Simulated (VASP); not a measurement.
# TiGeSb (P4/nmm) in VASP: a series of runs

The runs below take TiGeSb through single point, with PBEsol.

All numbers are computed with VASP 6.6.1; they aren't measurements. Logs are shortened: lines on timing, memory, paths and dates and some standing lists are left out, and cuts for length are marked.

**1. The cell of the first run**

It takes space group P4/nmm (No. 129, tetragonal). Conventional cell: a = 3.652 Å, b = 3.652 Å, c = 8.103 Å, α = 90.00°, β = 90.00°, γ = 90.00°. Ti (site symmetry 4mm) has 4 Ge at 2.72 Å and 5 Sb at 2.81 to 2.97 Å within 3.6 Å. Within 3.4 Å of Ge (site symmetry -4m2) lie 4 Ge at 2.58 Å and 4 Ti at 2.72 Å. Within 3.7 Å of Sb (site symmetry 4mm) lie 5 Ti at 2.81 to 2.97 Å and 8 Sb at 3.19 to 3.65 Å and 4 Ge at 3.61 Å.

**2. Single point, PBEsol**

INCAR

```
ALGO = Normal ; EDIFF = 1E-6
ENCUT = 520 ; GGA = PS
ISIF = 2 ; ISMEAR = -1
LASPH = True ; LCHARG = False
LREAL = False ; LWAVE = False
NBANDS = 40 ; NELM = 100
PREC = Accurate ; SIGMA = 0.1
```

KPOINTS

```
k-points
0
Gamma
  6 6 3
```

POSCAR

```
TiGeSb
1.0
    3.6521641366      0.0000000000      0.0000000000
    0.0000000000      3.6521641366      0.0000000000
    0.0000000000      0.0000000000      8.1026904460
Ti Ge Sb
2 2 2
Direct
    0.5000000000      0.0000000000      0.2487500000
    0.0000000000      0.5000000000      0.7512500000
    0.0000000000      0.0000000000      0.0000000000
    0.5000000000      0.5000000000      0.0000000000
    0.5000000000      0.0000000000      0.6155600000
    0.0000000000      0.5000000000      0.3844400000
```

Potentials or basis: VASP PAW PBE potentials, release 64 (Ti_sv, Ge_d, Sb).

On the command line:

```sh
$ cat potpaw_PBE.64/Ti_sv/POTCAR potpaw_PBE.64/Ge_d/POTCAR potpaw_PBE.64/Sb/POTCAR > POTCAR
$ mpirun -np 1 vasp_std > vasp.out
```

OUTCAR:

```text
EDIFF = 1E-6
   ENCUT = 520
   GGA = PS
   ISIF = 2
   ISMEAR = -1
   LASPH = True
   LREAL = False
   NELM = 100
   PREC = Accurate

 ion  position               nearest neighbor table
   1  0.500  0.000  0.249-   3 2.72   4 2.72   4 2.72   3 2.72   6 2.81   6 2.81   6 2.81   6 2.81
                             5 2.97
   2  0.000  0.500  0.751-   3 2.72   4 2.72   3 2.72   4 2.72   5 2.81   5 2.81   5 2.81   5 2.81
                             6 2.97
   3  0.000  0.000  0.000-   4 2.58   4 2.58   4 2.58   4 2.58   2 2.72   1 2.72   1 2.72   2 2.72

   4  0.500  0.500  0.000-   3 2.58   3 2.58   3 2.58   3 2.58   2 2.72   2 2.72   1 2.72   1 2.72

   5  0.500  0.000  0.616-   2 2.81   2 2.81   2 2.81   2 2.81   1 2.97   6 3.19   6 3.19   6 3.19
                             6 3.19
   6  0.000  0.500  0.384-   1 2.81   1 2.81   1 2.81   1 2.81   2 2.97   5 3.19   5 3.19   5 3.19
                             5 3.19

  LATTYP: Found a simple tetragonal cell.
 ALAT       =     3.6521641366
 C/A-ratio  =     2.2185997515

  Lattice vectors:

 A1 = (   3.6521641366,   0.0000000000,   0.0000000000)
 A2 = (   0.0000000000,   3.6521641366,   0.0000000000)
 A3 = (   0.0000000000,   0.0000000000,   8.1026904460)

Analysis of symmetry for initial positions (statically):
=====================================================================
 Subroutine PRICEL returns:
 Original cell was already a primitive cell.

 Routine SETGRP: Setting up the symmetry group for a
 simple tetragonal supercell.

 Subroutine GETGRP returns: Found 16 space group operations
 (whereof  8 operations were pure point group operations)
 out of a pool of 16 trial point group operations.

The static configuration has the point symmetry D_2d.
 The point group associated with its full space group is D_4h.

Analysis of symmetry for dynamics (positions and initial velocities):
=====================================================================
 Subroutine PRICEL returns:
 Original cell was already a primitive cell.

 Routine SETGRP: Setting up the symmetry group for a
 simple tetragonal supercell.

 Subroutine GETGRP returns: Found 16 space group operations
 (whereof  8 operations were pure point group operations)
 out of a pool of 16 trial point group operations.

The dynamic configuration has the point symmetry D_2d.
 The point group associated with its full space group is D_4h.

 Subroutine INISYM returns: Found 16 space group operations
 (whereof  8 operations are pure point group operations),
 and found     1 'primitive' translations

----------------------------------------------------------------------------------------

                                     Primitive cell

  volume of cell :     108.0761

  direct lattice vectors                    reciprocal lattice vectors
     3.652164137  0.000000000  0.000000000     0.273810257  0.000000000  0.000000000
     0.000000000  3.652164137  0.000000000     0.000000000  0.273810257  0.000000000
     0.000000000  0.000000000  8.102690446     0.000000000  0.000000000  0.123415797

  length of vectors
     3.652164137  3.652164137  8.102690446     0.273810257  0.273810257  0.123415797

  position of ions in fractional coordinates (direct lattice)
     0.500000000  0.000000000  0.248750000
     0.000000000  0.500000000  0.751250000
     0.000000000  0.000000000  0.000000000
     0.500000000  0.500000000  0.000000000
     0.500000000  0.000000000  0.615560000
     0.000000000  0.500000000  0.384440000

  ion indices of the primitive-cell ions
   primitive index   ion index
                 1           1
                 2           2
                 3           3
                 4           4
                 5           5
                 6           6

----------------------------------------------------------------------------------------

 KPOINTS: k-points

Automatic generation of k-mesh.
 Grid dimensions read from file:
 generate k-points for:    6    6    3

 Generating k-lattice:

  Cartesian coordinates                     Fractional coordinates (reciprocal lattice)
     0.045635043  0.000000000  0.000000000     0.166666667  0.000000000  0.000000000
     0.000000000  0.045635043  0.000000000     0.000000000  0.166666667  0.000000000
     0.000000000  0.000000000  0.041138599     0.000000000  0.000000000  0.333333333

  Length of vectors
     0.045635043  0.045635043  0.041138599

  Shift w.r.t. Gamma in fractional coordinates (k-lattice)
     0.000000000  0.000000000  0.000000000

 Subroutine IBZKPT returns following result:
 ===========================================

 Found     20 irreducible k-points:

 Following reciprocal coordinates:
            Coordinates               Weight
  0.000000  0.000000  0.000000      1.000000
  0.166667  0.000000  0.000000      4.000000
  0.333333  0.000000  0.000000      4.000000
  0.500000  0.000000  0.000000      2.000000
  0.166667  0.166667  0.000000      4.000000
  0.333333  0.166667  0.000000      8.000000
[... 12 lines left out ...]
  0.500000  0.333333  0.333333      8.000000
  0.500000  0.500000  0.333333      2.000000
   k-points           NKPTS =     20   k-points in BZ     NKDIM =     20   number of bands    NBANDS=     40
   number of dos      NEDOS =    301   number of ions     NIONS =      6
   total plane-waves  NPLWV =  47040
   dimension x,y,z NGX =    28 NGY =   28 NGZ =   60
   dimension x,y,z NGXF=    56 NGYF=   56 NGZF=  120
   ions per type =               2   2   2
   NGX,Y,Z   is equivalent  to a cutoff of  12.75, 12.75, 12.31 a.u.
   NGXF,Y,Z  is equivalent  to a cutoff of  25.49, 25.49, 24.62 a.u.
 SYSTEM =  unknown system
   PREC   = accura    normal or accurate (medium, high low for compatibility)
   ISTART =      0    job   : 0-new  1-cont  2-samecut
   ICHARG =      2    charge: 1-file 2-atom 10-const
   ISPIN  =      1    spin polarized calculation?
   LNONCOLLINEAR =      F non collinear calculations
   LSORBIT =      F    spin-orbit coupling
   LASPH  =      T    aspherical Exc in radial PAW
   ENCUT  =  520.0 eV  38.22 Ry    6.18 a.u.   6.79  6.79 15.07*2*pi/ulx,y,z
   NELM   =    100;   NELMIN=  2; NELMDL= -5     # of ELM steps
   EDIFF  = 0.1E-05   stopping-criterion for ELM
   LREAL  =      F    real-space projection
   EDIFFG = 0.1E-04   stopping-criterion for IOM
   NSW    =      0    number of steps for IOM
   IBRION =     -1    ionic relax: 0-MD 1-quasi-New 2-CG
   NFREE  =      0    steps in history (QN), initial steepest desc. (CG)
   ISIF   =      2    stress and relaxation
   ISYM   =      2    0-nonsym 1-usesym 2-fastsym
   POTIM  = 0.5000    time-step for ionic-motion
   TEBEG  =    0.0;   TEEND  =   0.0 temperature during run
   PSTRESS=    0.0 pullay stress
   NELECT =      62.0000    total number of electrons
   NUPDOWN=      -1.0000    fix difference up-down
   EMIN   =  10.00;   EMAX   =-10.00  energy-range for DOS
   EFERMI =   0.00;   METHOD = LEGACY
   ISMEAR =    -1;   SIGMA  =   0.10  broadening in eV -4-tet -1-fermi 0-gaus
   EFERMI_NEDOS =   21; number of points for ismear=-14 and -15
   IALGO  =     38    algorithm
   IMIX   =      4    mixing-type and parameters
     AMIX     =   0.40;   BMIX     =  1.00
     AMIX_MAG =   1.60;   BMIX_MAG =  1.00
  volume/ion in A,a.u.               =      18.01       121.56
  Fermi-wavevector in a.u.,A,eV,Ry     =   1.360281  2.570559 25.175754  1.850366
  Thomas-Fermi vector in A             =   2.486957
   LORBIT       =      0    0 simple, 1 ext, 2 COOP (PROOUT), +10 PAW based schemes
   GGA     = PS    functional components
   LHFCALC =     F    Hartree Fock is set to
   AEXX    =    0.0000 exact exchange contribution
   IVDW    =     0    specifies the selected vdW correction
   LEPSILON=     F    determine dielectric tensor
   LRPA    =     F    only Hartree local field effects (RPA)
 non-spin polarized calculation
  energy-cutoff  :      520.00
  volume of cell :      108.08
 maximum number of plane-waves:      2930
 NGX is ok and might be reduce to    28
   NGX = 13   NGY = 13   NGZ = 31

 number of electron      62.0000028 magnetization

 Free energy of the ion-electron system (eV)
  ---------------------------------------------------
  ext. energy  EPLUGINS =         0.00000000
  ---------------------------------------------------
  free energy    TOTEN  =       -38.78800723 eV

  energy without entropy =      -38.70829213  energy(sigma->0) =      -38.74814968

 E-fermi :   9.3526     XC(G=0): -11.7403

 val. band max:        9.3343814403   @ k =   0.1667   0.1667   0.0000
 cond. band min:       9.4981190751   @ k =   0.1667   0.0000   0.0000
 fundamental gap:      0.1637376349
 Fermi energy:         9.3526051636

 k-point     1 :       0.0000    0.0000    0.0000
  band No.  band energies     occupation
      1     -47.1072      2.00000
      2     -47.1069      2.00000
      3     -23.5039      2.00000
      4     -23.5006      2.00000
      5     -23.5006      2.00000
      6     -23.5001      2.00000
[... 32 lines left out ...]
     39      12.8158      0.00000
     40      13.0673      0.00000

 k-point     2 :       0.1667    0.0000    0.0000
  band No.  band energies     occupation
      1     -47.1066      2.00000
      2     -47.1063      2.00000
      3     -23.5121      2.00000
      4     -23.5117      2.00000
      5     -23.5020      2.00000
      6     -23.4992      2.00000
[... 32 lines left out ...]
     39      13.0450      0.00000
     40      13.0765      0.00000

 k-point     3 :       0.3333    0.0000    0.0000
  band No.  band energies     occupation
      1     -47.1052      2.00000
      2     -47.1051      2.00000
      3     -23.5351      2.00000
      4     -23.5349      2.00000
      5     -23.4977      2.00000
      6     -23.4963      2.00000
[... 681 lines left out ...]
  band No.  band energies     occupation
      1     -47.1026      2.00000
      2     -47.1026      2.00000
      3     -23.5405      2.00000
      4     -23.5405      2.00000
      5     -23.5276      2.00000
      6     -23.5276      2.00000
[... 32 lines left out ...]
     39      13.1337      0.00000
     40      13.1340      0.00000

 k-point    20 :       0.5000    0.5000    0.3333
  band No.  band energies     occupation
      1     -47.1019      2.00000
      2     -47.1019      2.00000
      3     -23.5393      2.00000
      4     -23.5393      2.00000
      5     -23.5377      2.00000
      6     -23.5377      2.00000
[... 32 lines left out ...]
     39      12.5170      0.00000
     40      12.5170      0.00000

------------------------ aborting loop because EDIFF is reached ----------------------------------------

  FORCE on cell =-STRESS in cart. coord.  units (eV):
  Direction    XX          YY          ZZ          XY          YZ          ZX
  --------------------------------------------------------------------------------------
  -------------------------------------------------------------------------------------
  Total        1.4626386      1.4626386      1.3666017      0.0000000      0.0000000     -0.0000000
  in kB       21.6829210     21.6829210     20.2592191      0.0000000      0.0000000     -0.0000000
  external PRESSURE =      21.2083537 kB  Pullay stress =       0.0000000 kB

 VOLUME and BASIS-vectors are now :
 -----------------------------------------------------------------------------
  energy-cutoff  :      520.00
  volume of cell :      108.08
      direct lattice vectors                 reciprocal lattice vectors
     3.652164137  0.000000000  0.000000000     0.273810257  0.000000000  0.000000000
     0.000000000  3.652164137  0.000000000     0.000000000  0.273810257  0.000000000
     0.000000000  0.000000000  8.102690446     0.000000000  0.000000000  0.123415797

 POSITION                                       TOTAL-FORCE (eV/Angst)
 -----------------------------------------------------------------------------------
      1.82608      0.00000      2.01554        -0.000000     -0.000000     -0.116517
      0.00000      1.82608      6.08715        -0.000000     -0.000000      0.116517
      0.00000      0.00000      0.00000         0.000000      0.000000      0.000000
      1.82608      1.82608      0.00000         0.000000     -0.000000      0.000000
      1.82608      0.00000      4.98769        -0.000000     -0.000000      0.041421
      0.00000      1.82608      3.11500         0.000000      0.000000     -0.041421
 -----------------------------------------------------------------------------------
    total drift:                                0.000000      0.000000     -0.000000

  FREE ENERGIE OF THE ION-ELECTRON SYSTEM (eV)
  ---------------------------------------------------
  free  energy   TOTEN  =       -38.7880072276 eV

  energy  without entropy=      -38.7082921313  energy(sigma->0) =      -38.74814968
```

Wall time 81 s (1 thread of Intel Xeon Platinum 8259CL at 2.50GHz (Skylake/Cascade Lake), shared host); peak memory 0.25 GiB.

Results:

```
Free energy            : -38.7880 eV
Pressure               : 2.1 GPa
Largest force          : 0.117 eV/Å
Band gap on the k mesh : zero (band 31 reaches 10.24 eV, above the bottom of band 32 at 7.79 eV)
```

Forces in eV/Å, atoms in the order of the input:
```
Ti   0.000  0.000 -0.117
Ti   0.000  0.000  0.117
Ge   0.000  0.000  0.000
Ge   0.000  0.000  0.000
Sb   0.000  0.000  0.041
Sb   0.000  0.000 -0.041
```

Caveat: the PAW data sets were made with another functional, which shifts forces and pressure a little; spin-orbit coupling is left out, which moves the levels of the heavy elements.

[end of part 1 of 3]
